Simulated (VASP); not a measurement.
# Ta₁₂C: convergence, adsorption on a surface

Ta₁₂C, slab, 13 atoms in the cell. BEEF-vdW; PAW potentials Ta_pv, C (PBE set). VASP 6.6.1.

Wanted: adsorption energy within 0.03 eV per adsorbate; forces on adsorbate within 0.05 eV/Å.

Crystal: Ta, Fm-3m; k-point spacing in the plane (1/Å): 0.3; Face: (1 0 0); Atomic planes: 3.

## Vacuum (Å)

| Vacuum (Å) | Adsorption energy (eV per adsorbate) | Forces on adsorbate, largest deviation (eV/Å) | Time (s) |
|---|---|---|---|
| 6 | 4.911 | 0.012 | 2457 |
| 8 | 4.623 | 0.013 | 2716 |
| 10 (reference) | 4.546 | 0.000 | 2976 |

Chosen: 10; the next looser run is off by more than half of the tolerance, so convergence isn't shown beyond this value.

## The input

INCAR.step1:
```
PREC = Accurate ; ENCUT = 525
EDIFF = 1E-6 ; ISMEAR = 0
SIGMA = 0.01 ; LREAL = False
LASPH = True ; ALGO = Normal
NELM = 120 ; LWAVE = False
LCHARG = False ; GGA = BF
LUSE_VDW = True ; ZAB_VDW = -1.8867
IBRION = 2 ; NSW = 40
EDIFFG = -0.01 ; ISYM = 0
```

INCAR.step3:
```
PREC = Accurate ; ENCUT = 525
EDIFF = 1E-6 ; ISMEAR = 1
SIGMA = 0.1 ; LREAL = Auto
LASPH = True ; ALGO = Normal
NELM = 120 ; LWAVE = False
LCHARG = False ; GGA = BF
LUSE_VDW = True ; ZAB_VDW = -1.8867
KPAR = 4 ; LVHAR = True
LVACPOTAV = True ; LDIPOL = True
IDIPOL = 3 ; DIPOL = 0.5 0.5 0.5
AMIN = 0.01
```

KPOINTS.step1:
```
Automatic mesh
0
Gamma
  1 1 1
  0 0 0
```

KPOINTS.step3:
```
Automatic mesh
0
Gamma
  4 4 1
  0 0 0
```

POSCAR.step1:
```
H4C
1.0
   11.2600000000      0.0000000000      0.0000000000
    0.0000000000     11.5600000000      0.0000000000
    0.0000000000      0.0000000000     11.8600000000
C H
1 4
Direct
    0.5000000000      0.5000000000      0.5000000000
    0.5559502664      0.5544982699      0.5531197302
    0.4440497336      0.4455017301      0.5531197302
    0.4440497336      0.5544982699      0.4468802698
    0.5559502664      0.4455017301      0.4468802698
```

POSCAR.step2:
```
H
1.0
   10.7500000000      0.0000000000      0.0000000000
    0.0000000000     11.0500000000      0.0000000000
    0.0000000000      0.0000000000     11.3500000000
H
2
Direct
    0.5000000000      0.5000000000      0.4669603524
    0.5000000000      0.5000000000      0.5330396476
```

POSCAR.step3:
```
Ta
1.0
    5.9733630670      0.0000000000      0.0000000000
    0.0000000000      5.9733630670      0.0000000000
    0.0000000000      0.0000000000     14.2238055314
Ta
12
Direct
    0.1250000000      0.1250000000      0.3515233662
    0.1250000000      0.6250000000      0.3515233662
    0.6250000000      0.1250000000      0.3515233662
    0.6250000000      0.6250000000      0.3515233662
    0.3750000000      0.3750000000      0.5000000000
    0.3750000000      0.8750000000      0.5000000000
    0.8750000000      0.3750000000      0.5000000000
    0.8750000000      0.8750000000      0.5000000000
    0.6250000000      0.6250000000      0.6484766338
    0.6250000000      0.1250000000      0.6484766338
    0.1250000000      0.6250000000      0.6484766338
    0.1250000000      0.1250000000      0.6484766338
```

POSCAR.step4:
```
Ta12C
1.0
    5.9733630670      0.0000000000      0.0000000000
    0.0000000000      5.9733630670      0.0000000000
    0.0000000000      0.0000000000     16.2717538810
Ta C
12 1
Direct
    0.1250000000      0.1250000000      0.3072809506
    0.1250000000      0.6250000000      0.3072809506
    0.6250000000      0.1250000000      0.3072809506
    0.6250000000      0.6250000000      0.3072809506
    0.3750000000      0.3750000000      0.4370704484
    0.3750000000      0.8750000000      0.4370704484
    0.8750000000      0.3750000000      0.4370704484
    0.8750000000      0.8750000000      0.4370704484
    0.6250000000      0.6250000000      0.5668599463
    0.6250000000      0.1250000000      0.5668599463
    0.1250000000      0.6250000000      0.5668599463
    0.1250000000      0.1250000000      0.5668599463
    0.6250000000      0.8750000000      0.6927190494
```

Commands (each step's output is kept before the next begins):
```
cat potpaw_PBE.64/C/POTCAR potpaw_PBE.64/H/POTCAR > POTCAR
cp INCAR.step1 INCAR
cp KPOINTS.step1 KPOINTS
cp POSCAR.step1 POSCAR
mpirun -np 4 vasp_gam > vasp.out
cat potpaw_PBE.64/H/POTCAR > POTCAR
rm WAVECAR CHG
cp POSCAR.step2 POSCAR
mpirun -np 4 vasp_gam > vasp.out
cat potpaw_PBE.64/Ta_pv/POTCAR > POTCAR
rm WAVECAR CHG
cp INCAR.step3 INCAR
cp KPOINTS.step3 KPOINTS
cp POSCAR.step3 POSCAR
mpirun -np 4 vasp_std > vasp.out
cat potpaw_PBE.64/Ta_pv/POTCAR potpaw_PBE.64/C/POTCAR > POTCAR
rm WAVECAR CHG
cp POSCAR.step4 POSCAR
mpirun -np 4 vasp_std > vasp.out
```

Limits: C on the (100) face, one per 2×2 surface cell, energies counted from the clean slab and CH₄ less two H₂ molecules; the program found no field-free region, so the vacuum level is rough; the atoms keep their starting positions, so the number serves for convergence, not as the relaxed result.

The chosen input took VASP 6.6.1 2976 s on 4 cores (Intel Xeon Platinum 8488C (Sapphire Rapids)), a shared host.

## An input that fails: gas molecule in a box far too small

It runs to its end, but against the unchanged starting input it is off by 6.674 eV per adsorbate in the adsorption energy, 0.000 eV/Å in the forces on adsorbate.

Vacuum around the gas molecule (Å): 10 becomes 2.

Changes against the starting input:
```
(POSCAR.step1)
-   11.2600000000      0.0000000000      0.0000000000
-    0.0000000000     11.5600000000      0.0000000000
-    0.0000000000      0.0000000000     11.8600000000
+    3.2600000000      0.0000000000      0.0000000000
+    0.0000000000      3.5600000000      0.0000000000
+    0.0000000000      0.0000000000      3.8600000000
-    0.5559502664      0.5544982699      0.5531197302
-    0.4440497336      0.4455017301      0.5531197302
-    0.4440497336      0.5544982699      0.4468802698
-    0.5559502664      0.4455017301      0.4468802698
+    0.6932515337      0.6769662921      0.6632124352
+    0.3067484663      0.3230337079      0.6632124352
+    0.3067484663      0.6769662921      0.3367875648
+    0.6932515337      0.3230337079      0.3367875648
(POSCAR.step2)
-   10.7500000000      0.0000000000      0.0000000000
-    0.0000000000     11.0500000000      0.0000000000
-    0.0000000000      0.0000000000     11.3500000000
+    2.7500000000      0.0000000000      0.0000000000
+    0.0000000000      3.0500000000      0.0000000000
+    0.0000000000      0.0000000000      3.3500000000
-    0.5000000000      0.5000000000      0.4669603524
-    0.5000000000      0.5000000000      0.5330396476
+    0.5000000000      0.5000000000      0.3880597015
+    0.5000000000      0.5000000000      0.6119402985
```
